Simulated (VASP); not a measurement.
# LiMg3 (Fm-3m) in VASP: further runs, part 2 of 2

VASP 6.6.1. The steps go on from the part before.

## Step 3: Single point, LDA

This run uses another cell than the first one, of 16.67 Å³/atom, 1.126 times its volume.

The input, INCAR:

```
SYSTEM = LiMg3
PREC     = Accurate       ! precision mode
ENCUT    = 520            ! plane-wave cutoff, eV
EDIFF    = 1E-6           ! SCF threshold, eV
ISMEAR   = -1             ! smearing method
SIGMA    = 0.1            ! smearing width, eV
LREAL    = .False.        ! projectors in reciprocal space
LASPH    = .True.         ! aspherical terms in the spheres
NELM     = 100            ! most SCF steps
ALGO     = Normal         ! electronic algorithm
ISIF     = 2              ! what is computed and relaxed
LWAVE    = .False.        ! write WAVECAR
LCHARG   = .False.        ! write CHGCAR
NBANDS   = 12             ! bands
```

The input, KPOINTS:

```
Automatic mesh
0
Gamma
  6 6 6
  0 0 0
```

The input, POSCAR:

```
LiMg3
1.0
    4.5518444267      0.0000000000      0.0000000000
    2.2759222133      3.9420129076      0.0000000000
    2.2759222133      1.3140043025      3.7165654113
Li Mg
1 3
Direct
    0.5000000000      0.5000000000      0.5000000000
    0.0000000000      0.0000000000      0.0000000000
    0.2500000000      0.2500000000      0.2500000000
    0.7500000000      0.7500000000      0.7500000000
```

Potentials or basis: VASP PAW LDA potentials, release 64 (Li_sv, Mg).

Started as:

```sh
$ cat potpaw_LDA.64/Li_sv/POTCAR potpaw_LDA.64/Mg/POTCAR > POTCAR
$ mpirun -np 1 vasp_std > vasp.out
```

Wall time 7.9 s (1 thread of AMD EPYC 9R45 (Zen 5), shared host); peak memory 0.14 GiB.

It converged, with:

```yaml
Free_energy: -7.2980 eV
Band_gap_on_the_k_mesh: none (metal or under the smearing width)
```

Levels at points of the mesh, in eV from the Fermi level:
```tsv
k point	band 1	band 2	band 3	band 4	band 5	band 6	band 7	band 8
(0.00, 0.00, 0.00)	-45.18	-7.39	1.72	1.72	1.72	2.02	2.02	2.02
(0.50, 0.00, 0.00)	-45.18	-5.26	-4.43	1.01	1.01	1.10	1.10	2.99
(0.50, 0.50, 0.00)	-45.18	-4.34	-3.79	-1.40	-1.40	-0.21	0.84	7.90
```

Caveat: the cutoff is under 1.25 times the usual one of these potentials, so pressure, stress and relaxed cells hold a basis-set (Pulay) error.

## Step 4: Single point, LDA

This run uses another cell than the first one, of 18.11 Å³/atom, 1.223 times its volume.

The input, INCAR:

```
SYSTEM = LiMg3
PREC = Accurate
ENCUT = 520
EDIFF = 1E-6
ISMEAR = -1
SIGMA = 0.1
LREAL = .False.
LASPH = .True.
NELM = 100
ALGO = Normal
ISIF = 2
LWAVE = .False.
LCHARG = .False.
NBANDS = 12
```

KPOINTS is that of step 3.

The input, POSCAR:

```
LiMg3
1.0
    4.6789868063      0.0000000000      0.0000000000
    2.3394934031      4.0521214382      0.0000000000
    2.3394934031      1.3507071461      3.8203767295
Li Mg
1 3
Direct
    0.5000000000      0.5000000000      0.5000000000
    0.0000000000      0.0000000000      0.0000000000
    0.2500000000      0.2500000000      0.2500000000
    0.7500000000      0.7500000000      0.7500000000
```

Started as:

```sh
$ cat potpaw_LDA.64/Li_sv/POTCAR potpaw_LDA.64/Mg/POTCAR > POTCAR
$ mpirun -np 1 vasp_std > vasp.out
```

Wall time 8.5 s (1 thread of AMD EPYC 9R45 (Zen 5), shared host); peak memory 0.14 GiB.

The run converged. Its results:

| Item | Value |
| --- | --- |
| Free energy | -7.5535 eV |
| Band gap on the k mesh | none (metal or under the smearing width) |

Levels at points of the mesh, in eV from the Fermi level:
```tsv
k point	band 1	band 2	band 3	band 4	band 5	band 6	band 7	band 8	band 9
(0.00, 0.00, 0.00)	-45.31	-7.06	1.71	1.71	1.71	1.93	1.93	1.93	4.76
(0.50, 0.00, 0.00)	-45.31	-5.03	-4.24	1.04	1.04	1.05	1.05	2.66	4.25
(0.50, 0.50, 0.00)	-45.31	-4.15	-3.64	-1.30	-1.30	-0.30	0.79	7.54	7.54
```

Caveat: the cutoff is under 1.25 times the usual one of these potentials, so pressure, stress and relaxed cells hold a basis-set (Pulay) error.

## Step 5: Single point, LDA

This run uses another cell than the first one, of 20.39 Å³/atom, 1.377 times its volume.

The input, INCAR:

```
SYSTEM = LiMg3
PREC = Accurate
ENCUT = 520
EDIFF = 1E-6
ISMEAR = -1
SIGMA = 0.1
LREAL = .FALSE.
LASPH = .TRUE.
NELM = 80
ALGO = Normal
ISIF = 2
LWAVE = .FALSE.
LCHARG = .TRUE.
LELF = .TRUE.
LVHAR = .TRUE.
NBANDS = 12
```

The input, KPOINTS:

```
Automatic mesh
0
G
  6 6 6
  0 0 0
```

The input, POSCAR:

```
LiMg3
1.0
    4.8675085723      0.0000000000      0.0000000000
    2.4337542861      4.2153860767      0.0000000000
    2.4337542861      1.4051286922      3.9743041069
Li Mg
1 3
Direct
    0.5000000000      0.5000000000      0.5000000000
    0.0000000000      0.0000000000      0.0000000000
    0.2500000000      0.2500000000      0.2500000000
    0.7500000000      0.7500000000      0.7500000000
```

Potentials or basis: VASP PAW LDA potentials, release 64 (Li_sv, Mg).

Started as:

```sh
$ cat potpaw_LDA.64/Li_sv/POTCAR potpaw_LDA.64/Mg/POTCAR > POTCAR
$ mpirun -np 1 vasp_std > vasp.out
```

OUTCAR:

```text
SYSTEM = LiMg3
   PREC = Accurate
   ENCUT = 520
   EDIFF = 1E-6
   ISMEAR = -1
   LREAL = .FALSE.
   LASPH = .TRUE.
   NELM = 80
   ISIF = 2

 ion  position               nearest neighbor table
   1  0.500  0.500  0.500-   3 2.98   4 2.98   3 2.98   4 2.98   4 2.98   3 2.98   3 2.98   4 2.98

   2  0.000  0.000  0.000-   3 2.98   4 2.98   4 2.98   3 2.98   3 2.98   4 2.98   4 2.98   3 2.98

[... 432 lines left out ...]
  FORCE on cell =-STRESS in cart. coord.  units (eV):
  Direction    XX          YY          ZZ          XY          YZ          ZX
  --------------------------------------------------------------------------------------
  -------------------------------------------------------------------------------------
  Total       -0.1492909     -0.1492909     -0.1492909      0.0000000      0.0000000      0.0000000
  in kB       -2.9331795     -2.9331795     -2.9331795      0.0000000      0.0000000      0.0000000
  external PRESSURE =      -2.9331795 kB  Pullay stress =       0.0000000 kB

 VOLUME and BASIS-vectors are now :
 -----------------------------------------------------------------------------
  energy-cutoff  :      520.00
  volume of cell :       81.55
      direct lattice vectors                 reciprocal lattice vectors
     4.867508572  0.000000000  0.000000000     0.205443911 -0.118613098 -0.083872126
     2.433754286  4.215386077  0.000000000     0.000000000  0.237226195 -0.083872126
     2.433754286  1.405128692  3.974304107     0.000000000  0.000000000  0.251616377

 POSITION                                       TOTAL-FORCE (eV/Angst)
 -----------------------------------------------------------------------------------
      4.86751      2.81026      1.98715         0.000000     -0.000000      0.000000
      0.00000      0.00000      0.00000         0.000000     -0.000000      0.000000
      2.43375      1.40513      0.99358        -0.000000      0.000000     -0.000000
      7.30126      4.21539      2.98073         0.000000     -0.000000      0.000000
 -----------------------------------------------------------------------------------
    total drift:                                0.000000      0.000000      0.000000

  FREE ENERGIE OF THE ION-ELECTRON SYSTEM (eV)
  ---------------------------------------------------
  free  energy   TOTEN  =        -7.6681785401 eV

  energy  without entropy=       -7.6237539142  energy(sigma->0) =       -7.64596623
```

OSZICAR:

```text
N       E                     dE             d eps       ncg     rms          rms(c)
DAV:   1     0.119320616990E+02    0.11932E+02   -0.34864E+03   384   0.563E+02
DAV:   2    -0.517967654782E+01   -0.17112E+02   -0.16717E+02   492   0.101E+02
DAV:   3    -0.768744626005E+01   -0.25078E+01   -0.24912E+01   680   0.219E+01
DAV:   4    -0.777718300144E+01   -0.89737E-01   -0.89671E-01   504   0.542E+00
DAV:   5    -0.777985775771E+01   -0.26748E-02   -0.26746E-02   532   0.718E-01    0.138E+00
DAV:   6    -0.770699360495E+01    0.72864E-01   -0.38210E-02   452   0.616E-01    0.853E-01
DAV:   7    -0.766867223333E+01    0.38321E-01   -0.68412E-02   444   0.817E-01    0.146E-01
DAV:   8    -0.766819040457E+01    0.48183E-03   -0.43695E-03   460   0.389E-01    0.161E-02
DAV:   9    -0.766818294788E+01    0.74567E-05   -0.65984E-05   552   0.531E-02    0.857E-03
DAV:  10    -0.766817858348E+01    0.43644E-05   -0.84381E-06   480   0.135E-02    0.145E-03
DAV:  11    -0.766817854014E+01    0.43338E-07   -0.45470E-07   272   0.387E-03
   1 F= -.76681785E+01 E0= -.76459662E+01  d E =-.444246E-01
```

stdout:

```text
POSCAR found type information on POSCAR LiMg
 POSCAR found :  2 types and       4 ions
 scaLAPACK will be used
 LDA part: xc-table for (Slater(with rela. corr.)+CA(PZ))
 , standard interpolation
 POSCAR, INCAR and KPOINTS ok, starting setup
 FFT: planning ... GRIDC
 FFT: planning ... GRID_SOFT
 FFT: planning ... GRID
 WAVECAR not read
 entering main loop
```

Wall time 9.6 s (1 thread of AMD EPYC 9R45 (Zen 5), shared host); peak memory 0.14 GiB.

What came out:

* Free energy: -7.6682 eV
* Band gap on the k mesh: none (metal or under the smearing width)

Caveat: the cutoff is under 1.25 times the usual one of these potentials, so pressure, stress and relaxed cells hold a basis-set (Pulay) error.

## Step 6: Overview

```tsv
cell	gap on the mesh (eV)
Fm-3m, 14.8 Å³/atom	none
Fm-3m, 16.67 Å³/atom	none
Fm-3m, 18.11 Å³/atom	none
Fm-3m, 20.39 Å³/atom	none
```

Alike in all rows: task single point; level LDA; potentials or basis VASP PAW LDA potentials, release 64 (Li_sv, Mg); no spin polarisation; k mesh 6 × 6 × 6; cutoff (eV) 520; smearing fermi-dirac 0.1 eV.

Every run on the cell as given and a fine mesh finds a metal.

Caveats: the cutoff is under 1.25 times the usual one of these potentials, so pressure, stress and relaxed cells hold a basis-set (Pulay) error.

Total energies depend on the potentials used, so only differences within one code and one set of settings carry meaning.
